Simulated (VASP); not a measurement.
# W8C8N in VASP: single point with PBE+D3(BJ)

Aim: the single point of W8C8N with PBE+D3(BJ).

All numbers are computed with VASP 6.6.1; they aren't measurements. Logs are shortened: lines on timing, memory, paths and dates and some standing lists are left out, and cuts for length are marked.

### 1 The cell of the first run

The cell holds a slab with vacuum, 17 atoms: a = 5.725 Å, b = 5.725 Å, c = 17.211 Å, α = 90.00°, β = 90.00°, γ = 120.00°.

### 2 Single point, PBE+D3(BJ)

Input file INCAR:

```
SYSTEM = W8C8N
PREC = Accurate ; ENCUT = 520
EDIFF = 1E-7 ; ISMEAR = -1
SIGMA = 0.1 ; LREAL = Auto
LASPH = .True. ; NELM = 60
ALGO = Normal ; ISIF = 2
LWAVE = .False. ; LCHARG = .False.
GGA = PE ; IVDW = 12
NBANDS = 88
```

Input file KPOINTS:

```
Automatic mesh
0
Gamma
  5 5 1
  0 0 0
```

Input file POSCAR:

```
W8C8N
1.0
    5.7250800000      0.0000000000      0.0000000000
   -2.8625400000      4.9580650000      0.0000000000
    0.0000000000      0.0000000000     17.2106650000
W C N
8 8 1
Direct
    0.0000000000      0.0000000000      0.0581035073
   -0.0006108673     -0.0009237475      0.2263479651
    0.0000000504      0.5000001008      0.0581035073
   -0.0042641690      0.4984577653      0.2239779811
    0.5000000000      0.0000000000      0.0581035073
    0.5009864873      0.0020826673      0.2226120257
    0.5000000504      0.5000001008      0.0581035073
    0.5021117105      0.4979660412      0.2234669607
    0.3365394076      0.1685248176      0.1355410729
    0.3373287826      0.1693259366      0.2906241566
    0.3328002014      0.6655626741      0.1370898800
    0.3583961043      0.7189790775      0.3152555116
    0.8323017298      0.1687763271      0.1357513495
    0.8309708777      0.1675032498      0.2907218867
    0.8304052255      0.6603660904      0.1358958529
    0.8297901349      0.6636256281      0.2916456163
    0.2698235149      0.5788510235      0.3708559199
```

Potentials or basis: VASP PAW PBE potentials, release 64 (W_sv, C, N).

Started as:

```bash
> cat potpaw_PBE.64/W_sv/POTCAR potpaw_PBE.64/C/POTCAR potpaw_PBE.64/N/POTCAR > POTCAR
> mpirun -np 1 vasp_std > vasp.out
```

OUTCAR:

```text
SYSTEM = W8C8N
   PREC = Accurate
   ENCUT = 520
   EDIFF = 1E-7
   ISMEAR = -1
   LREAL = Auto
   LASPH = .True.
   NELM = 60
   ISIF = 2
   GGA = PE
   IVDW = 12
 IVDW          = 12

 ion  position               nearest neighbor table
   1  0.000  0.000  0.058-   9 2.14  13 2.14  15 2.15   3 2.86   7 2.86   5 2.86   5 2.86   7 2.86
                             3 2.86   2 2.90
   2  0.999  0.999  0.226-  14 2.00  16 2.01  10 2.01  13 2.28   9 2.29  15 2.29   4 2.86   8 2.86
                             6 2.86   6 2.86   8 2.87   4 2.87   1 2.90
   3  0.000  0.500  0.058-  15 2.11  13 2.12  11 2.14   4 2.85   1 2.86   5 2.86   7 2.86   7 2.86
                             5 2.86   1 2.86
   4  0.996  0.498  0.224-  14 2.00  16 2.01  15 2.22  13 2.23  11 2.24  12 2.40   8 2.82   6 2.84
                             3 2.85   2 2.86   2 2.87   6 2.89   8 2.90
   5  0.500  0.000  0.058-   9 2.12  13 2.12  11 2.14   6 2.83   7 2.86   3 2.86   1 2.86   1 2.86
                             3 2.86   7 2.86
   6  0.501  0.002  0.223-  14 2.01  10 2.02  12 2.12  13 2.22   9 2.22  11 2.22   5 2.83   8 2.84
                             4 2.84   2 2.86   2 2.86   4 2.89   8 2.89
   7  0.500  0.500  0.058-  15 2.12   9 2.12  11 2.14   8 2.85   5 2.86   1 2.86   3 2.86   3 2.86
                             1 2.86   5 2.86
   8  0.502  0.498  0.223-  10 2.00  16 2.00  15 2.22   9 2.23  11 2.24  12 2.41   4 2.82   6 2.84
                             7 2.85   2 2.86   2 2.87   6 2.89   4 2.90
   9  0.337  0.169  0.136-   7 2.12   5 2.12   1 2.14   6 2.22   8 2.23   2 2.29
  10  0.337  0.169  0.291-   8 2.00   2 2.01   6 2.02
  11  0.333  0.666  0.137-   7 2.14   3 2.14   5 2.14   6 2.22   8 2.24   4 2.24
  12  0.358  0.719  0.315-  17 1.19   6 2.12   4 2.40   8 2.41
  13  0.832  0.169  0.136-   3 2.12   5 2.12   1 2.14   6 2.22   4 2.23   2 2.28
  14  0.831  0.168  0.291-   4 2.00   2 2.00   6 2.01
  15  0.830  0.660  0.136-   3 2.11   7 2.12   1 2.15   8 2.22   4 2.22   2 2.29
  16  0.830  0.664  0.292-   8 2.00   2 2.01   4 2.01
  17  0.270  0.579  0.371-  12 1.19

  LATTYP: Found a hexagonal cell.
 ALAT       =     5.7250800000
 C/A-ratio  =     3.0061876865

  Lattice vectors:

 A1 = (   5.7250800000,   0.0000000000,   0.0000000000)
 A2 = (  -2.8625400000,   4.9580650000,   0.0000000000)
 A3 = (   0.0000000000,   0.0000000000,  17.2106650000)

Analysis of symmetry for initial positions (statically):
=====================================================================
 Subroutine PRICEL returns:
 Original cell was already a primitive cell.

 Routine SETGRP: Setting up the symmetry group for a
 hexagonal supercell.

 Subroutine GETGRP returns: Found  1 space group operations
 (whereof  1 operations were pure point group operations)
 out of a pool of 24 trial point group operations.

The static configuration has the point symmetry C_1 .

Analysis of symmetry for dynamics (positions and initial velocities):
=====================================================================
 Subroutine PRICEL returns:
 Original cell was already a primitive cell.

 Routine SETGRP: Setting up the symmetry group for a
 hexagonal supercell.

 Subroutine GETGRP returns: Found  1 space group operations
 (whereof  1 operations were pure point group operations)
 out of a pool of 24 trial point group operations.

The dynamic configuration has the point symmetry C_1 .

 Subroutine INISYM returns: Found  1 space group operations
 (whereof  1 operations are pure point group operations),
 and found     1 'primitive' translations

----------------------------------------------------------------------------------------

                                     Primitive cell

  volume of cell :     488.5302

  direct lattice vectors                    reciprocal lattice vectors
     5.725080000  0.000000000  0.000000000     0.174670048  0.100845794  0.000000000
    -2.862540000  4.958065000  0.000000000     0.000000000  0.201691587  0.000000000
     0.000000000  0.000000000 17.210665000     0.000000000  0.000000000  0.058103507

  length of vectors
     5.725080000  5.725080244 17.210665000     0.201691596  0.201691587  0.058103507

  position of ions in fractional coordinates (direct lattice)
     0.000000000  0.000000000  0.058103507
     0.999389133  0.999076252  0.226347965
     0.000000050  0.500000101  0.058103507
     0.995735831  0.498457765  0.223977981
     0.500000000  0.000000000  0.058103507
     0.500986487  0.002082667  0.222612026
[... 9 lines left out ...]
     0.829790135  0.663625628  0.291645616
     0.269823515  0.578851024  0.370855920

  ion indices of the primitive-cell ions
   primitive index   ion index
                 1           1
                 2           2
                 3           3
                 4           4
                 5           5
                 6           6
[... 9 lines left out ...]
                16          16
                17          17

----------------------------------------------------------------------------------------

 KPOINTS: Automatic mesh

Automatic generation of k-mesh.
 Grid dimensions read from file:
 generate k-points for:    5    5    1

 Generating k-lattice:

  Cartesian coordinates                     Fractional coordinates (reciprocal lattice)
     0.034934010  0.020169159  0.000000000     0.200000000 -0.000000000  0.000000000
     0.000000000  0.040338317  0.000000000     0.000000000  0.200000000  0.000000000
     0.000000000  0.000000000  0.058103507     0.000000000  0.000000000  1.000000000

  Length of vectors
     0.040338319  0.040338317  0.058103507

  Shift w.r.t. Gamma in fractional coordinates (k-lattice)
     0.000000000  0.000000000  0.000000000

 Subroutine IBZKPT returns following result:
 ===========================================

 Found     13 irreducible k-points:

 Following reciprocal coordinates:
            Coordinates               Weight
  0.000000  0.000000  0.000000      1.000000
  0.200000  0.000000  0.000000      2.000000
  0.000000  0.200000  0.000000      2.000000
 -0.200000  0.200000  0.000000      2.000000
  0.400000  0.000000  0.000000      2.000000
  0.000000  0.400000  0.000000      2.000000
 -0.400000  0.400000  0.000000      2.000000
  0.200000  0.200000  0.000000      2.000000
 -0.200000  0.400000  0.000000      2.000000
 -0.400000  0.200000  0.000000      2.000000
  0.400000  0.200000  0.000000      2.000000
 -0.200000 -0.400000  0.000000      2.000000
  0.400000  0.400000  0.000000      2.000000
   k-points           NKPTS =     13   k-points in BZ     NKDIM =     13   number of bands    NBANDS=     88
   number of dos      NEDOS =    301   number of ions     NIONS =     17
   total plane-waves  NPLWV = 294912
   dimension x,y,z NGX =    48 NGY =   48 NGZ =  128
   dimension x,y,z NGXF=    96 NGYF=   96 NGZF=  256
   ions per type =               8   8   1
   NGX,Y,Z   is equivalent  to a cutoff of  13.94, 13.94, 12.36 a.u.
   NGXF,Y,Z  is equivalent  to a cutoff of  27.88, 27.88, 24.73 a.u.
 SYSTEM =  W8C8N
   PREC   = accura    normal or accurate (medium, high low for compatibility)
   ISTART =      0    job   : 0-new  1-cont  2-samecut
   ICHARG =      2    charge: 1-file 2-atom 10-const
   ISPIN  =      1    spin polarized calculation?
   LNONCOLLINEAR =      F non collinear calculations
   LSORBIT =      F    spin-orbit coupling
   LASPH  =      T    aspherical Exc in radial PAW
   ENCUT  =  520.0 eV  38.22 Ry    6.18 a.u.  10.64 10.64 32.00*2*pi/ulx,y,z
   NELM   =     60;   NELMIN=  2; NELMDL= -5     # of ELM steps
   EDIFF  = 0.1E-06   stopping-criterion for ELM
   LREAL  =      T    real-space projection
   EDIFFG = 0.1E-05   stopping-criterion for IOM
   NSW    =      0    number of steps for IOM
   IBRION =     -1    ionic relax: 0-MD 1-quasi-New 2-CG
   NFREE  =      0    steps in history (QN), initial steepest desc. (CG)
   ISIF   =      2    stress and relaxation
   ISYM   =      2    0-nonsym 1-usesym 2-fastsym
   POTIM  = 0.5000    time-step for ionic-motion
   TEBEG  =    0.0;   TEEND  =   0.0 temperature during run
   PSTRESS=    0.0 pullay stress
   NELECT =     149.0000    total number of electrons
   NUPDOWN=      -1.0000    fix difference up-down
   EMIN   =  10.00;   EMAX   =-10.00  energy-range for DOS
   EFERMI =   0.00;   METHOD = LEGACY
   ISMEAR =    -1;   SIGMA  =   0.10  broadening in eV -4-tet -1-fermi 0-gaus
   EFERMI_NEDOS =   21; number of points for ismear=-14 and -15
   IALGO  =     38    algorithm
   IMIX   =      4    mixing-type and parameters
     AMIX     =   0.40;   BMIX     =  1.00
     AMIX_MAG =   1.60;   BMIX_MAG =  1.00
  volume/ion in A,a.u.               =      28.74       193.93
  Fermi-wavevector in a.u.,A,eV,Ry     =   1.101978  2.082437 16.522324  1.214357
  Thomas-Fermi vector in A             =   2.238414
   LORBIT       =      0    0 simple, 1 ext, 2 COOP (PROOUT), +10 PAW based schemes
   GGA     = PE    functional components
   LHFCALC =     F    Hartree Fock is set to
   AEXX    =    0.0000 exact exchange contribution
   IVDW    =    12    specifies the selected vdW correction
   LEPSILON=     F    determine dielectric tensor
   LRPA    =     F    only Hartree local field effects (RPA)
 non-spin polarized calculation
  energy-cutoff  :      520.00
  volume of cell :      488.53
 maximum number of plane-waves:     13217
 NGX is ok and might be reduce to    48
   NGX = 21   NGY = 21   NGZ = 65

 number of electron     148.9999987 magnetization

 Free energy of the ion-electron system (eV)
  ---------------------------------------------------
  ext. energy  EPLUGINS =         0.00000000
  ---------------------------------------------------
  free energy    TOTEN  =      -170.77175069 eV

  energy without entropy =     -170.52739261  energy(sigma->0) =     -170.64957165

 E-fermi :   0.1974     XC(G=0):  -6.0123

 val. band max:        0.1958958899   @ k =   0.0000   0.2000   0.0000
 cond. band min:       0.1994871442   @ k =   0.2000   0.0000   0.0000
 fundamental gap:      0.0035912544
 Fermi energy:         0.1974422984

 k-point     1 :       0.0000    0.0000    0.0000
  band No.  band energies     occupation
      1     -73.8260      2.00000
      2     -73.7684      2.00000
      3     -73.7434      2.00000
      4     -73.6861      2.00000
      5     -73.6841      2.00000
      6     -73.6655      2.00000
[... 78 lines left out ...]
     85       2.7818      0.00000
     86       2.9558      0.00000

 k-point     2 :       0.2000    0.0000    0.0000
  band No.  band energies     occupation
      1     -73.8222      2.00000
      2     -73.7710      2.00000
      3     -73.7379      2.00000
      4     -73.6876      2.00000
      5     -73.6838      2.00000
      6     -73.6694      2.00000
[... 968 lines left out ...]
     85       2.4589      0.00000
     86       2.5182      0.00000

 k-point    13 :       0.4000    0.4000    0.0000
  band No.  band energies     occupation
      1     -73.8140      2.00000
      2     -73.7748      2.00000
      3     -73.7200      2.00000
      4     -73.6963      2.00000
      5     -73.6865      2.00000
      6     -73.6775      2.00000
[... 78 lines left out ...]
     85       2.4474      0.00000
     86       2.5124      0.00000
 [bands above 86 left out]

------------------------ aborting loop because EDIFF is reached ----------------------------------------

 Edisp (eV)   -4.94638

 E8    (eV) :    -2.3258

  FORCE on cell =-STRESS in cart. coord.  units (eV):
  Direction    XX          YY          ZZ          XY          YZ          ZX
  --------------------------------------------------------------------------------------
  -------------------------------------------------------------------------------------
  Total      12.04802    12.38429     0.91996     0.12563    -0.22240    -0.07589
  in kB      39.51252    40.61536     3.01707     0.41201    -0.72939    -0.24890
  external pressure =       27.71 kB  Pullay stress =        0.00 kB

 VOLUME and BASIS-vectors are now :
 -----------------------------------------------------------------------------
  energy-cutoff  :      520.00
  volume of cell :      488.53
      direct lattice vectors                 reciprocal lattice vectors
     5.725080000  0.000000000  0.000000000     0.174670048  0.100845794  0.000000000
    -2.862540000  4.958065000  0.000000000     0.000000000  0.201691587  0.000000000
     0.000000000  0.000000000 17.210665000     0.000000000  0.000000000  0.058103507

 POSITION                                       TOTAL-FORCE (eV/Angst)
 -----------------------------------------------------------------------------------
      0.00000      0.00000      1.00000         0.004381      0.006711      0.182171
      2.86169      4.95348      3.89560         0.003449     -0.002946     -0.047224
     -1.43127      2.47903      1.00000         0.095321      0.066962     -0.049717
      4.27381      2.47139      3.85481         0.021735      0.017665     -0.027037
      2.86254      0.00000      1.00000         0.010382     -0.148190     -0.198865
      2.86223      0.01033      3.83130         0.002744     -0.029878     -0.014585
[... 9 lines left out ...]
      2.85096      3.29030      5.01942         0.002839     -0.002478      0.105790
     -0.11222      2.86998      6.38268        -0.029457     -0.199853      0.275754
 -----------------------------------------------------------------------------------
    total drift:                                0.003386      0.003981      0.035479

  FREE ENERGIE OF THE ION-ELECTRON SYSTEM (eV)
  ---------------------------------------------------
  free  energy   TOTEN  =      -175.7181284089 eV

  energy  without entropy=     -175.4737703280  energy(sigma->0) =     -175.59594937
```

Wall time 37 min (1 thread of Intel Xeon Platinum 8259CL at 2.50GHz (Skylake/Cascade Lake), shared host); peak memory 0.82 GiB.

What came out:

| Quantity | Value |
| --- | --- |
| Free energy | -175.7181 eV |
| Largest force | 0.342 eV/Å |
| Band gap on the k mesh | zero (an odd number of electrons rules out a gap without spin polarisation) |
| Dispersion energy per atom | -0.291 eV |

Forces in eV/Å, atoms in the order of the input:
```
W    0.004  0.007  0.182
W    0.003 -0.003 -0.047
W    0.095  0.067 -0.050
W    0.022  0.018 -0.027
W    0.010 -0.148 -0.199
W    0.003 -0.030 -0.015
W   -0.100  0.081 -0.140
W   -0.022  0.016 -0.025
C   -0.008 -0.003  0.009
C    0.001 -0.006  0.100
C   -0.001  0.005 -0.027
C    0.021  0.193 -0.241
C    0.006 -0.003  0.001
C   -0.007  0.003  0.099
C   -0.001  0.006 -0.002
C    0.003 -0.002  0.106
N   -0.029 -0.200  0.276
```

Caveat: there is no dipole correction, which matters where the two faces differ; spin-orbit coupling is left out, which moves the levels of the heavy elements; an odd number of electrons without spin polarisation forces a metal; a magnetic or distorted state may lie lower.
